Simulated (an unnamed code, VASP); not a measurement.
**Si (Silicon): VASP beside the unnamed code**

One calculation is typed for both programs; each brings its own data sets. How far apart do they land? The structure shown comes from an earlier run, which isn't shown and may have moved the atoms alone.

Method: plane waves, with VASP 6.6.1 beside it; PBEsol, in the unnamed code.

## Step 1: The structure

The structure is cubic, space group Fd-3m (No. 227). Conventional cell: a = 5.435 Å, b = 5.435 Å, c = 5.435 Å, α = 90.00°, β = 90.00°, γ = 90.00°. Nearest to Si lie 4 Si at 2.35 Å.

## Step 2: unnamed code: elastic constants, PBEsol, pair 1

The unnamed code runs on its default PAW (the set named soft_2) files.

Elastic constants are differences of stresses under small strains, so they test the stress and the mesh.

File input.yaml:

```yaml
crystal:
  lattice:
    - [0.0, 2.7175426175, 2.7175426175]
    - [2.7175426175, 0.0, 2.7175426175]
    - [2.7175426175, 2.7175426175, 0.0]
  atoms:
    - { symbol: Si, position: [0.0, 0.0, 0.0] }
    - { symbol: Si, position: [0.25, 0.25, 0.25] }
kpoints:
  mp_grid: { grid: [6, 6, 6] }
hamiltonian:
  xc: pbesol
scf:
  occupations: { method: gaussian, width: 0.02 }
output:
  forces: true
  stress: true
  eigenvalues: true
elastic:
  mode: relaxed_ion
  stencil: two_point
```

Launch:

```
dft run input.yaml --threads 4 --pin off --max-ram 8192MiB --backend cpu --events-out ev --progress --plain --runs-dir out
```

Numbers of over 12 decimals in the logs are rounded to 6 here.

What it wrote:

```text
Engine: dft, x86_64-unknown-linux-gnu
Pseudopotentials: kind: paw
Pseudopotential: Si, paw, valence charge 4, recommended cutoff 420 eV (normal), Si.paw
Functional definition: PBEsol
  exchange = pbesol_x
  correlation = pbesol_c
Crystal: 2 atoms, lattice volume = 40.138 Å³
Basis set: ecut = 420 eV, 749 PW (Γ), exchange–correlation on 54×54×54 points (8 copies of the dense FFT grid, shifted against one another)
Bands: 8, of which v1, the nominal top of the filled ones, is band 4 counted from 1 (3 counted from 0)
Symmetry: 48 space group operations
Space group: Fd-3m (ITA 227), of the structure as read, at distance tolerance 3.4e-5 Å
k-points: 16 of 216
Non-local potential: Si, projectors of the file, l = 0: 2, l = 1: 2, l = 2: 2
PAW form: soft (Blöchl's): semilocal exchange-correlation on the pseudo side does not see the compensation charge
PAW frozen core: Si, regenerated for the run's functional, and the local potential with it (the file was generated under x = pbe(κ = 0.804, μ = 0.219515), c = pbe(β = 0.066725))
PAW one-centre angular grid: Si, 110 points (default); XC on 64 Gauss nodes
Initial density: superposition of atomic densities (neutral atoms: chi_scale 0, normalization atom), corrected by the library's trained network
Initial wavefunctions: pseudopotential atomic-orbital guess
Functional: x = pbesol(κ = 0.804, μ = 0.123457), c = pbesol(β = 0.046)
SCF iter   1: F=—  HF=-1242.959558 eV  |F-HF|=—  |Δ(HF+E_count)|=         —  Δρ=2.43e-3  dr2=2.56e-3  ethr=1.77e-3  ⟨swp⟩=6.2  Hψ=1154  notcnv=0
preconditioner: auto → none  [insulator: Δε(μ)=0.576 eV  Ē_g=9.413 eV  σ=0.020 eV  W_gap=1.00  n_scr=8 (ndim 8)  ℏωp=16.6 eV  f_vac=0.000  D(μ)=0.00/eV (n_scr^D=0)  ε∞_Penn≈4.1]
SCF iter   2: F=—  HF=-1242.959358 eV  |F-HF|=—  |Δ(HF+E_count)|=   2.00e-4  Δρ=9.43e-4  dr2=3.15e-4  ethr=3.21e-5  ⟨swp⟩=2.4  Hψ=330  notcnv=0
SCF iter   3: F=—  HF=-1242.959355 eV  |F-HF|=—  |Δ(HF+E_count)|=   3.11e-6  Δρ=1.56e-4  dr2=5.70e-6  ethr=3.94e-6  ⟨swp⟩=2.0  Hψ=191  notcnv=0
SCF iter   4: F=—  HF=-1242.959364 eV  |F-HF|=—  |Δ(HF+E_count)|=   9.64e-6  Δρ=1.42e-5  dr2=6.21e-8  ethr=7.12e-8  ⟨swp⟩=2.0  Hψ=184  notcnv=0
SCF iter   5: F=—  HF=-1242.959364 eV  |F-HF|=—  |Δ(HF+E_count)|=   2.05e-7  Δρ=3.85e-6  dr2=3.30e-9  ethr=7.77e-10  ⟨swp⟩=2.0  Hψ=182  notcnv=0
SCF iter   6: F=—  HF=-1242.959364 eV  |F-HF|=—  |Δ(HF+E_count)|=  6.31e-10  Δρ=3.61e-7  dr2=3.44e-11  ethr=4.12e-11  ⟨swp⟩=2.1  Hψ=176  notcnv=0
SCF iter   7: F=—  HF=-1242.959364 eV  |F-HF|=—  |Δ(HF+E_count)|=  1.32e-11  Δρ=5.36e-8  dr2=6.56e-13  ethr=4.30e-13 (applied; sched 1.00e-12)  ⟨swp⟩=1.6  Hψ=153  notcnv=0
SCF iter   8: F=-1242.959364 eV  HF=-1242.959364 eV  |F-HF|=4.55e-13  |Δ(HF+E_count)|=  9.09e-13  Δρ=1.68e-9  dr2=7.12e-16  ethr=1.00e-12  ⟨swp⟩=4.0  Hψ=384  notcnv=0
SCF 1 converged in 8 iterations: F = -1242.959364 eV  dr2 = 7.12e-16
  greatest PAW one-centre occupation: 0.635 electrons in one spin orbital (limit 2), on the Si atom at site 1 (counted from 0), in its partial waves of l = 0
Crystal: 2 atoms, lattice volume = 40.058 Å³
Symmetry: 16 space group operations
k-points: 30 of 216
Initial density: handed on by an earlier stage of this run
Initial wavefunctions: those handed on with the density
iter 1 solved again at ethr=1.21e-7 eV; its pass at ethr=3.10e-3 eV (dr2=9.72e-6 eV) is discarded
SCF iter   1: F=—  HF=-1242.959285 eV  |F-HF|=—  |Δ(HF+E_count)|=         —  Δρ=1.51e-4  dr2=9.97e-6  ethr=1.21e-7  ⟨swp⟩=2.3  Hψ=2202  notcnv=0
preconditioner: auto → none  [insulator: Δε(μ)=0.572 eV  Ē_g=9.428 eV  σ=0.020 eV  W_gap=1.00  n_scr=8 (ndim 8)  ℏωp=16.6 eV  f_vac=0.000  D(μ)=0.00/eV (n_scr^D=0)  ε∞_Penn≈4.1]
SCF iter   2: F=—  HF=-1242.959289 eV  |F-HF|=—  |Δ(HF+E_count)|=   4.86e-6  Δρ=6.43e-5  dr2=1.46e-6  ethr=1.21e-7  ⟨swp⟩=1.1  Hψ=246  notcnv=0
SCF iter   3: F=—  HF=-1242.959290 eV  |F-HF|=—  |Δ(HF+E_count)|=   9.84e-7  Δρ=7.89e-6  dr2=1.46e-8  ethr=1.82e-8  ⟨swp⟩=1.9  Hψ=343  notcnv=0
SCF iter   4: F=—  HF=-1242.959290 eV  |F-HF|=—  |Δ(HF+E_count)|=   5.40e-9  Δρ=5.68e-7  dr2=7.52e-11  ethr=1.83e-10  ⟨swp⟩=1.9  Hψ=330  notcnv=0
SCF iter   5: F=—  HF=-1242.959290 eV  |F-HF|=—  |Δ(HF+E_count)|=  3.12e-11  Δρ=5.50e-8  dr2=7.75e-13  ethr=9.39e-13 (applied; sched 1.00e-12)  ⟨swp⟩=2.5  Hψ=344  notcnv=0
SCF iter   6: F=-1242.959290 eV  HF=-1242.959290 eV  |F-HF|=6.82e-13  |Δ(HF+E_count)|=  1.14e-12  Δρ=3.82e-9  dr2=9.01e-15  ethr=1.00e-12  ⟨swp⟩=4.1  Hψ=722  notcnv=0
SCF 2 converged in 6 iterations: F = -1242.959290 eV  dr2 = 9.01e-15
Crystal: 2 atoms, lattice volume = 40.219 Å³
iter 1 solved again at ethr=2.00e-12 eV; its pass at ethr=3.10e-3 eV (dr2=1.60e-10 eV) is discarded
SCF iter   1: F=—  HF=-1242.959276 eV  |F-HF|=—  |Δ(HF+E_count)|=         —  Δρ=1.44e-6  dr2=2.05e-10  ethr=2.00e-12  ⟨swp⟩=2.8  Hψ=2293  notcnv=0
[...]
SCF iter   3: F=—  HF=-1242.959330 eV  |F-HF|=—  |Δ(HF+E_count)|=  8.26e-10  Δρ=2.54e-7  dr2=1.61e-11  ethr=9.98e-11  ⟨swp⟩=1.0  Hψ=368  notcnv=0
SCF iter   4: F=—  HF=-1242.959330 eV  |F-HF|=—  |Δ(HF+E_count)|=  4.77e-12  Δρ=7.14e-8  dr2=9.44e-13  ethr=2.01e-13 (applied; sched 1.00e-12)  ⟨swp⟩=2.0  Hψ=550  notcnv=0
SCF iter   5: F=-1242.959330 eV  HF=-1242.959330 eV  |F-HF|=0.00e0  |Δ(HF+E_count)|=  2.27e-13  Δρ=1.65e-8  dr2=8.92e-14  ethr=1.00e-12  ⟨swp⟩=4.5  Hψ=1138  notcnv=0
SCF 6 converged in 5 iterations: F = -1242.959330 eV  dr2 = 8.92e-14
relax step   3: F+E_penalty+E_count = -1242.95932982 eV  Δ(F+E_penalty+E_count) = -7.026e-7 eV  max|allowed force component| = 8.623e-8 eV/Å  Δτ_max = 0.0002 Å  (5 SCF iters, accepted)
[...]
relax step   1: F+E_penalty+E_count = -1242.95931589 eV  Δ(F+E_penalty+E_count) = +0.000e0 eV  max|allowed force component| = 1.934e-2 eV/Å  Δτ_max = 0.0000 Å  (7 SCF iters, accepted)
[...]
relax step   2: F+E_penalty+E_count = -1242.95932982 eV  Δ(F+E_penalty+E_count) = -1.393e-5 eV  max|allowed force component| = 3.586e-7 eV/Å  Δτ_max = 0.0007 Å  (6 SCF iters, accepted)
iter 1 solved again at ethr=1.00e-12 eV; its pass at ethr=3.10e-3 eV (dr2=1.24e-11 eV) is discarded
SCF iter   1: F=—  HF=-1242.959323 eV  |F-HF|=—  |Δ(HF+E_count)|=         —  Δρ=3.07e-7  dr2=1.72e-11  ethr=1.00e-12  ⟨swp⟩=2.5  Hψ=3417  notcnv=0
SCF iter   2: F=—  HF=-1242.959330 eV  |F-HF|=—  |Δ(HF+E_count)|=   6.55e-6  Δρ=1.67e-7  dr2=6.10e-12  ethr=2.15e-13 (applied; sched 1.00e-12)  ⟨swp⟩=3.1  Hψ=736  notcnv=0
SCF iter   3: F=—  HF=-1242.959330 eV  |F-HF|=—  |Δ(HF+E_count)|=    0.00e0  Δρ=1.08e-7  dr2=2.32e-12  ethr=7.62e-14 (applied; sched 1.00e-12)  ⟨swp⟩=1.0  Hψ=368  notcnv=0
SCF iter   4: F=—  HF=-1242.959330 eV  |F-HF|=—  |Δ(HF+E_count)|=  4.55e-13  Δρ=6.66e-8  dr2=8.17e-13  ethr=2.89e-14 (applied; sched 1.00e-12)  ⟨swp⟩=1.0  Hψ=368  notcnv=0
SCF iter   5: F=—  HF=-1242.959330 eV  |F-HF|=—  |Δ(HF+E_count)|=  2.27e-13  Δρ=4.05e-8  dr2=2.93e-13  ethr=1.02e-14 (applied; sched 1.00e-12)  ⟨swp⟩=1.0  Hψ=368  notcnv=0
SCF iter   6: F=—  HF=-1242.959330 eV  |F-HF|=—  |Δ(HF+E_count)|=  2.27e-13  Δρ=2.45e-8  dr2=1.09e-13  ethr=3.66e-15 (applied; sched 1.00e-12)  ⟨swp⟩=1.0  Hψ=368  notcnv=0
SCF iter   7: F=-1242.959330 eV  HF=-1242.959330 eV  |F-HF|=0.00e0  |Δ(HF+E_count)|=  2.27e-13  Δρ=1.02e-8  dr2=1.91e-14  ethr=1.00e-12  ⟨swp⟩=3.2  Hψ=930  notcnv=0
SCF 10 converged in 7 iterations: F = -1242.959330 eV  dr2 = 1.91e-14
SCF converged after 8 iterations
Free energy (F): -1242.959364 eV
Harris-Foulkes:  -1242.959364 eV  (|F-HF|=4.55e-13)
Internal energy: -1242.959364 eV  (E = F + TS)
E sigma→0 (E₀):  -1242.959364 eV
Fermi energy:    6.462074 eV
--- Per-component energies (eV) ---
  E_band       = 8.704889
  E_kinetic    = 80.604872
  E_local      = -54.840225  (includes V_loc(G=0)·N_el)
  E_nonlocal   = 52.069942
  E_hartree    = 14.721390
  E_xc         = -109.318640
  E_vxc        = -93.615232  (∫ρ·V_xc dr)
  E_paw        = -997.912412  (= ΣΔE_a)
  E_vpaw       = -4.957259  (= ΣTr[D̂ρ^β])
  E_aug_tail   = 0.000012  (compensation charges beyond the density's cutoff)
  E_ewald      = -228.347424
  E_core_change = 0.063121  (= ΣΔE_core)
  E_smearing   = -0.000000  (= −TS)
  E_closure    = -0.000000  (closes the sum)
  Σ components = -1242.959364   (vs F -1242.959364, Δ=0.00e0)
--- Forces (eV/Å), atoms counted from 1 ---
  atom   1  Si     0.00000000     0.00000000    -0.00000000
  atom   2  Si     0.00000000    -0.00000000    -0.00000000
  max |Σ_I F_I| component: 4.63e-17 eV/Å
--- Stress (GPa, compression-positive) ---
        0.000986      -0.000000       0.000000
       -0.000000       0.000986       0.000000
        0.000000       0.000000       0.000986
  P = ⅓ Tr σ = 0.0010 GPa (0.010 kbar)
--- Band table (eV; the first three rows and the last of 16) ---
  k-point 0: bands = ["-5.8084", "6.1651", "6.1651", "6.1651", "8.6801", "8.6801", "8.6801", "9.4480"]
  k-point 1: bands = ["-5.4466", "3.7671", "5.7109", "5.7109", "8.4431", "9.3298", "9.3298", "11.5390"]
  k-point 2: bands = ["-4.4280", "0.8062", "5.1607", "5.1607", "7.8446", "9.6132", "9.6132", "13.8600"]
  k-point 15: bands = ["-1.5340", "-1.5340", "2.4809", "2.4809", "8.8207", "8.8207", "12.8523", "12.8523"]
--- Elastic constants: 2 strain directions × 2 members + reference (group order 48) ---
  dense FFT box of the reference and of every strained cell: 27×27×27
  strains applied: 11, 23; error gains: componentwise 1.00 (the most a stress slope's error grows in a printed constant), spectral 1.73 (1 for all six strains in a standard setting)
  C = ∂σ_k/∂η_j (tension-positive GPa; Voigt order 11 22 33 23 13 12):
       156.803     62.774     62.774     -0.000     -0.000      0.000
        62.774    156.803     62.774      0.000     -0.000      0.000
        62.774     62.774    156.803      0.000      0.000      0.000
         0.000     -0.000     -0.000     73.681      0.000      0.000
         0.000      0.000     -0.000     -0.000     73.681      0.000
        -0.000     -0.000      0.000     -0.000     -0.000     73.681
  reference stress σ⁰ (GPa):     -0.001     -0.001     -0.001     -0.000     -0.000      0.000
  C* (energy form; C + prestress term) asymmetry max|C*_kj − C*_jk| = 1.421e-14 GPa — a small one proves nothing (zero by symmetry where the batch's group is 432, −43m or m−3m); a large one is finite-difference/SCF noise where every solve meets its electron count
  moduli (Voigt/Reuss/Hill, GPa): K = 94.12/94.12/94.12   G = 63.01/60.06/61.53   E = 151.57   ν = 0.232
  mechanically stable: yes (min eigenvalue of sym C = 73.68 GPa)
  strain η (Voigt 11):  stress-route row diagonal C_11 = 156.80 GPa, energy-path curvature d²(F+E_count+ΔE)/dδ²/Ω₀ = 156.86 GPa
         δ    σ_11 (GPa)             F (eV)   n_scf  n_hpsi   n_pw
    -2.000e-3      -0.3151       -1242.9592904       6    4607    797   relax 0 steps, max|allowed force component| 1.39e-17 eV/Å
     2.000e-3       0.3121       -1242.9592828       5    4392    797   relax 0 steps, max|allowed force component| 1.39e-17 eV/Å
  strain η (Voigt 23):  stress-route row diagonal C_44 = 73.68 GPa, energy-path curvature d²(F+E_count+ΔE)/dδ²/Ω₀ = 73.72 GPa
         δ    σ_23 (GPa)             F (eV)   n_scf  n_hpsi   n_pw
    -2.000e-3      -0.1474       -1242.9593298       6    6836    797   relax 3 steps, max|allowed force component| 8.62e-8 eV/Å
     2.000e-3       0.1474       -1242.9593298       7    7197    797   relax 2 steps, max|allowed force component| 3.59e-7 eV/Å
```

Run time: 4.6 s. Hardware: 4 threads of Intel Xeon at 2.70GHz, shared host; peak memory 0.34 GiB.

Reading the cycles: dr2 is the Hartree energy of the density residual (eV), the measure of convergence; HF is the Harris–Foulkes estimate of the energy, which meets the free energy F at convergence.

(Continued in part 2 of 3.)

[Lines on the potential files, build, host, timing and source positions are cut from VASP's logs without a mark.]

[Logs are printed without paths, hosts, clocks, repeated set-up lines and the standing remarks that a program may print on its own settings, such as how far it seeks lower states.]

[Hosts, paths, dates, database ids (printed as entryN), source tags and the programs' standing remarks are cut or masked in the printed files.]

[VASP runs that did not converge can be left out without a line of their own.]
